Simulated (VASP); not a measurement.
# LuTl3 (Pm-3m) in VASP: notebook

Runs on LuTl3. Level: PBEsol. Tasks: electric field gradients, single point.

All numbers are computed with VASP 6.6.1; they aren't measurements. Logs are shortened: lines on timing, memory, paths and dates and some standing lists are left out, and cuts for length are marked.

## 1. The cell of the first run

It takes space group Pm-3m (No. 221, cubic). Conventional cell: a = 4.653 Å, b = 4.653 Å, c = 4.653 Å, α = 90.00°, β = 90.00°, γ = 90.00°. Lu (site symmetry m-3m) has 12 Tl at 3.29 Å within 4.3 Å. Tl (site symmetry 4/mmm) has 4 Lu at 3.29 Å and 8 Tl at 3.29 Å within 4.3 Å.

## 2. Electric field gradients, PBEsol

Input file INCAR:

```
ALGO = Normal
EDIFF = 1E-8
ENCUT = 520
GGA = PS
ISIF = 2
ISMEAR = -1
LASPH = True
LCHARG = False
LEFG = True
LREAL = False
LWAVE = False
NBANDS = 40
NELM = 60
PREC = Accurate
SIGMA = 0.08
```

Input file KPOINTS:

```
k-points
0
Gamma
  7 7 7
```

Input file POSCAR:

```
LuTl3
1.0
    4.6530000000      0.0000000000      0.0000000000
    0.0000000000      4.6530000000      0.0000000000
    0.0000000000      0.0000000000      4.6530000000
Lu Tl
1 3
Direct
    0.0000000000      0.0000000000      0.0000000000
    0.0000000000      0.5000000000      0.5000000000
    0.5000000000      0.0000000000      0.5000000000
    0.5000000000      0.5000000000      0.0000000000
```

Potentials or basis: VASP PAW PBE potentials, release 64 (Lu, Tl_d).

Run with:

```
$ cat potpaw_PBE.64/Lu/POTCAR potpaw_PBE.64/Tl_d/POTCAR > POTCAR
$ mpirun -np 1 vasp_std > vasp.out
```

OUTCAR:

```text
EDIFF = 1E-8
   ENCUT = 520
   GGA = PS
   ISIF = 2
   ISMEAR = -1
   LASPH = True
   LREAL = False
   NELM = 60
   PREC = Accurate

 ion  position               nearest neighbor table
   1  0.000  0.000  0.000-   2 3.29   3 3.29   4 3.29   2 3.29   3 3.29   2 3.29   4 3.29   2 3.29
                             3 3.29   4 3.29   3 3.29   4 3.29
   2  0.000  0.500  0.500-   1 3.29   3 3.29   4 3.29   1 3.29   4 3.29   1 3.29   3 3.29   1 3.29
                             3 3.29   4 3.29   4 3.29   3 3.29
   3  0.500  0.000  0.500-   1 3.29   2 3.29   4 3.29   1 3.29   4 3.29   2 3.29   4 3.29   4 3.29
                             1 3.29   2 3.29   1 3.29   2 3.29
   4  0.500  0.500  0.000-   1 3.29   2 3.29   3 3.29   2 3.29   3 3.29   1 3.29   3 3.29   3 3.29
                             1 3.29   2 3.29   2 3.29   1 3.29

  LATTYP: Found a simple cubic cell.
 ALAT       =     4.6530000000

  Lattice vectors:

 A1 = (   4.6530000000,   0.0000000000,   0.0000000000)
 A2 = (   0.0000000000,   4.6530000000,   0.0000000000)
 A3 = (   0.0000000000,   0.0000000000,   4.6530000000)

Analysis of symmetry for initial positions (statically):
=====================================================================
 Subroutine PRICEL returns:
 Original cell was already a primitive cell.

 Routine SETGRP: Setting up the symmetry group for a
 simple cubic supercell.

 Subroutine GETGRP returns: Found 48 space group operations
 (whereof 48 operations were pure point group operations)
 out of a pool of 48 trial point group operations.

The static configuration has the point symmetry O_h .

Analysis of symmetry for dynamics (positions and initial velocities):
=====================================================================
 Subroutine PRICEL returns:
 Original cell was already a primitive cell.

 Routine SETGRP: Setting up the symmetry group for a
 simple cubic supercell.

 Subroutine GETGRP returns: Found 48 space group operations
 (whereof 48 operations were pure point group operations)
 out of a pool of 48 trial point group operations.

The dynamic configuration has the point symmetry O_h .

 Subroutine INISYM returns: Found 48 space group operations
 (whereof 48 operations are pure point group operations),
 and found     1 'primitive' translations

----------------------------------------------------------------------------------------

                                     Primitive cell

  volume of cell :     100.7394

  direct lattice vectors                    reciprocal lattice vectors
     4.653000000  0.000000000  0.000000000     0.214915109  0.000000000  0.000000000
     0.000000000  4.653000000  0.000000000     0.000000000  0.214915109  0.000000000
     0.000000000  0.000000000  4.653000000     0.000000000  0.000000000  0.214915109

  length of vectors
     4.653000000  4.653000000  4.653000000     0.214915109  0.214915109  0.214915109

  position of ions in fractional coordinates (direct lattice)
     0.000000000  0.000000000  0.000000000
     0.000000000  0.500000000  0.500000000
     0.500000000  0.000000000  0.500000000
     0.500000000  0.500000000  0.000000000

  ion indices of the primitive-cell ions
   primitive index   ion index
                 1           1
                 2           2
                 3           3
                 4           4

----------------------------------------------------------------------------------------

 KPOINTS: k-points

Automatic generation of k-mesh.
 Grid dimensions read from file:
 generate k-points for:    7    7    7

 Generating k-lattice:

  Cartesian coordinates                     Fractional coordinates (reciprocal lattice)
     0.030702158  0.000000000  0.000000000     0.142857143  0.000000000  0.000000000
     0.000000000  0.030702158  0.000000000     0.000000000  0.142857143  0.000000000
     0.000000000  0.000000000  0.030702158     0.000000000  0.000000000  0.142857143

  Length of vectors
[... 38 lines left out ...]
   NGX,Y,Z   is equivalent  to a cutoff of  12.86, 12.86, 12.86 a.u.
   NGXF,Y,Z  is equivalent  to a cutoff of  25.72, 25.72, 25.72 a.u.
 SYSTEM =  unknown system
   PREC   = accura    normal or accurate (medium, high low for compatibility)
   ISTART =      0    job   : 0-new  1-cont  2-samecut
   ICHARG =      2    charge: 1-file 2-atom 10-const
   ISPIN  =      1    spin polarized calculation?
   LNONCOLLINEAR =      F non collinear calculations
   LSORBIT =      F    spin-orbit coupling
   LASPH  =      T    aspherical Exc in radial PAW
   ENCUT  =  520.0 eV  38.22 Ry    6.18 a.u.   8.65  8.65  8.65*2*pi/ulx,y,z
   NELM   =     60;   NELMIN=  2; NELMDL= -5     # of ELM steps
   EDIFF  = 0.1E-07   stopping-criterion for ELM
   LREAL  =      F    real-space projection
   EDIFFG = 0.1E-06   stopping-criterion for IOM
   NSW    =      0    number of steps for IOM
   IBRION =     -1    ionic relax: 0-MD 1-quasi-New 2-CG
   NFREE  =      0    steps in history (QN), initial steepest desc. (CG)
   ISIF   =      2    stress and relaxation
   ISYM   =      2    0-nonsym 1-usesym 2-fastsym
   POTIM  = 0.5000    time-step for ionic-motion
   TEBEG  =    0.0;   TEEND  =   0.0 temperature during run
   PSTRESS=    0.0 pullay stress
   NELECT =      64.0000    total number of electrons
   NUPDOWN=      -1.0000    fix difference up-down
   EMIN   =  10.00;   EMAX   =-10.00  energy-range for DOS
   EFERMI =   0.00;   METHOD = LEGACY
   ISMEAR =    -1;   SIGMA  =   0.08  broadening in eV -4-tet -1-fermi 0-gaus
   EFERMI_NEDOS =   21; number of points for ismear=-14 and -15
   IALGO  =     38    algorithm
   IMIX   =      4    mixing-type and parameters
     AMIX     =   0.40;   BMIX     =  1.00
     AMIX_MAG =   1.60;   BMIX_MAG =  1.00
  volume/ion in A,a.u.               =      25.18       169.96
  Fermi-wavevector in a.u.,A,eV,Ry     =   1.407349  2.659504 26.948119  1.980631
  Thomas-Fermi vector in A             =   2.529617
   LORBIT       =      0    0 simple, 1 ext, 2 COOP (PROOUT), +10 PAW based schemes
   GGA     = PS    functional components
   LHFCALC =     F    Hartree Fock is set to
   AEXX    =    0.0000 exact exchange contribution
   IVDW    =     0    specifies the selected vdW correction
   LEPSILON=     F    determine dielectric tensor
   LRPA    =     F    only Hartree local field effects (RPA)
 non-spin polarized calculation
  energy-cutoff  :      520.00
  volume of cell :      100.74
 maximum number of plane-waves:      2729
 NGX is ok and might be reduce to    36
   NGX = 17   NGY = 17   NGZ = 17

 number of electron      63.9999989 magnetization

 Free energy of the ion-electron system (eV)
  ---------------------------------------------------
  ext. energy  EPLUGINS =         0.00000000
  ---------------------------------------------------
  free energy    TOTEN  =       -13.64132668 eV

  energy without entropy =      -13.60171079  energy(sigma->0) =      -13.62151873

 E-fermi :   6.6871     XC(G=0): -11.1567

 val. band max:        6.6564349962   @ k =   0.4286   0.4286   0.0000
 cond. band min:       6.7053087769   @ k =   0.1429   0.1429   0.1429
 fundamental gap:      0.0488737807
 Fermi energy:         6.6870964838

 k-point     1 :       0.0000    0.0000    0.0000
  band No.  band energies     occupation
      1     -50.2351      2.00000
      2     -20.8840      2.00000
      3     -20.8840      2.00000
      4     -20.8840      2.00000
      5      -5.4468      2.00000
      6      -5.3892      2.00000
[... 849 lines left out ...]
     39      10.8332      0.00000
     40      15.0417      0.00000

------------------------ aborting loop because EDIFF is reached ----------------------------------------

  FORCE on cell =-STRESS in cart. coord.  units (eV):
  Direction    XX          YY          ZZ          XY          YZ          ZX
  --------------------------------------------------------------------------------------
  -------------------------------------------------------------------------------------
  Total       -0.2058104     -0.2058104     -0.2058104     -0.0000000      0.0000000     -0.0000000
  in kB       -3.2732463     -3.2732463     -3.2732463     -0.0000000      0.0000000     -0.0000000
  external PRESSURE =      -3.2732463 kB  Pullay stress =       0.0000000 kB

 VOLUME and BASIS-vectors are now :
 -----------------------------------------------------------------------------
  energy-cutoff  :      520.00
  volume of cell :      100.74
      direct lattice vectors                 reciprocal lattice vectors
     4.653000000  0.000000000  0.000000000     0.214915109  0.000000000  0.000000000
     0.000000000  4.653000000  0.000000000     0.000000000  0.214915109  0.000000000
     0.000000000  0.000000000  4.653000000     0.000000000  0.000000000  0.214915109

 POSITION                                       TOTAL-FORCE (eV/Angst)
 -----------------------------------------------------------------------------------
      0.00000      0.00000      0.00000         0.000000      0.000000      0.000000
      0.00000      2.32650      2.32650         0.000000      0.000000      0.000000
      2.32650      0.00000      2.32650         0.000000      0.000000      0.000000
      2.32650      2.32650      0.00000         0.000000      0.000000      0.000000
 -----------------------------------------------------------------------------------
    total drift:                                0.000000      0.000000      0.000000

  FREE ENERGIE OF THE ION-ELECTRON SYSTEM (eV)
  ---------------------------------------------------
  free  energy   TOTEN  =       -13.6413266804 eV

  energy  without entropy=      -13.6017107859  energy(sigma->0) =      -13.62151873

 Electric field gradients (V/A^2)
---------------------------------------------------------------------
 ion       V_xx      V_yy      V_zz      V_xy      V_xz      V_yz
---------------------------------------------------------------------
   1      -0.000    -0.000     0.000     0.000    -0.000    -0.000
   2     255.295  -127.648  -127.648    -0.000    -0.000    -0.000
   3    -127.648   255.295  -127.648     0.000    -0.000    -0.000
   4    -127.648  -127.648   255.295     0.000     0.000    -0.000
---------------------------------------------------------------------

 Electric field gradients after diagonalization (V/A^2)
 (convention: |V_zz| > |V_xx| > |V_yy|)
----------------------------------------------------------------------
 ion       V_xx      V_yy      V_zz     asymmetry (V_yy - V_xx)/ V_zz
----------------------------------------------------------------------
   1      -0.000    -0.000     0.000       0.107
   2    -127.648  -127.648   255.295       0.000
   3    -127.648  -127.648   255.295       0.000
   4    -127.648  -127.648   255.295       0.000
----------------------------------------------------------------------

           NMR quadrupolar parameters

 Cq : quadrupolar parameter    Cq=e*Q*V_zz/h
 eta: asymmetry parameters     (V_yy - V_xx)/ V_zz
 Q  : nuclear electric quadrupole moment in mb (millibarn)
----------------------------------------------------------------------
 ion       Cq(MHz)       eta       Q (mb)
----------------------------------------------------------------------
   1       0.000       0.107       1.000
   2       0.617       0.000       1.000
   3       0.617       0.000       1.000
   4       0.617       0.000       1.000
----------------------------------------------------------------------
```

Run time: 2.1 min. Hardware: 1 thread of AMD EPYC 7R13, shared host; peak memory 0.22 GiB.

Results:

| Property | Result |
| --- | --- |
| Free energy | -13.6413 eV |
| Pressure | -0.3 GPa |
| Band gap on the k mesh | zero (bands 32 and 33 overlap by 2.54 eV) |
| Largest electric field gradient by atom | Lu -0.0; Tl +255.3 V/Å² |

Levels at points of the mesh, in eV from the Fermi level:
```tsv
k point	band 29	band 30	band 31	band 32	band 33	band 34	band 35	band 36
(0.00, 0.00, 0.00)	-3.86	-1.59	-1.59	-1.59	2.39	2.48	2.48	2.48
```

Electric field gradients, principal values (V/Å²):
```
atom     least    middle  greatest (by size)
1 Lu     0.000     0.000               0.000
2 Tl  -127.648  -127.648             255.295
3 Tl  -127.648  -127.648             255.295
4 Tl  -127.648  -127.648             255.295
```

Caveat: without QUAD_EFG the Cq values of the log hold for a quadrupole moment of 1 mb, not for the nuclei; the PAW data sets were made with another functional, which shifts forces and pressure a little; spin-orbit coupling is left out, which moves the levels of the heavy elements.

## 3. Single point, PBEsol

POSCAR is that of step 2.

Input file INCAR.step1:

```
ALGO     = Normal         # electronic algorithm
EDIFF    = 1E-6           # SCF threshold, eV
ENCUT    = 520            # plane-wave cutoff, eV
GGA      = PS             # functional
ISIF     = 2              # what is computed and relaxed
ISMEAR   = -1             # smearing method
LASPH    = True           # aspherical terms in the spheres
LCHARG   = True           # write CHGCAR
LREAL    = False          # projectors in reciprocal space
LWAVE    = False          # write WAVECAR
NBANDS   = 40             # bands
NELM     = 60             # most SCF steps
PREC     = Accurate       # precision mode
SIGMA    = 0.08           # smearing width, eV
```

Input file KPOINTS.step1:

```
k-points
0
Gamma
  7 7 7
```

Input file INCAR.step2:

```
ALGO     = Normal         # electronic algorithm
EDIFF    = 1E-6           # SCF threshold, eV
ENCUT    = 520            # plane-wave cutoff, eV
GGA      = PS             # functional
ICHARG   = 11             # starting density
ISIF     = 2              # what is computed and relaxed
ISMEAR   = -5             # smearing method
LASPH    = True           # aspherical terms in the spheres
LCHARG   = False          # write CHGCAR
LORBIT   = 10             # projections on sites
LREAL    = False          # projectors in reciprocal space
LWAVE    = False          # write WAVECAR
NEDOS    = 2001           # points of the DOS
NELM     = 60             # most SCF steps
PREC     = Accurate       # precision mode
SIGMA    = 0.08           # smearing width, eV
```

Input file KPOINTS.step2:

```
k-points
0
Gamma
  11 11 11
```

Potentials or basis: VASP PAW PBE potentials, release 64 (Lu, Tl_d).

Run with:

```
$ cat potpaw_PBE.64/Lu/POTCAR potpaw_PBE.64/Tl_d/POTCAR > POTCAR
$ cp INCAR.step1 INCAR
$ cp KPOINTS.step1 KPOINTS
$ mpirun -np 1 vasp_std > vasp.out
$ cp INCAR.step2 INCAR
$ cp KPOINTS.step2 KPOINTS
$ mpirun -np 1 vasp_std > vasp.out
```

It took 5.3 min on 1 thread of AMD EPYC 7R13, shared host; peak memory 0.31 GiB.

Results (log left out):

```yaml
Valence_electrons_inside_the_program's_atomic_spheres: Lu 23.05; Tl 11.30
```

Levels at points of the mesh, in eV from the Fermi level:
| k point | band 30 | band 31 | band 32 | band 33 | band 34 | band 35 |
| --- | --- | --- | --- | --- | --- | --- |
| (0.00, 0.00, 0.00) | -1.48 | -1.48 | -1.48 | 2.49 | 2.59 | 2.59 |

Caveat: the PAW data sets were made with another functional, which shifts forces and pressure a little; spin-orbit coupling is left out, which moves the levels of the heavy elements.

The gap in the log of VASP goes by the Fermi energy; the results here count the filled bands.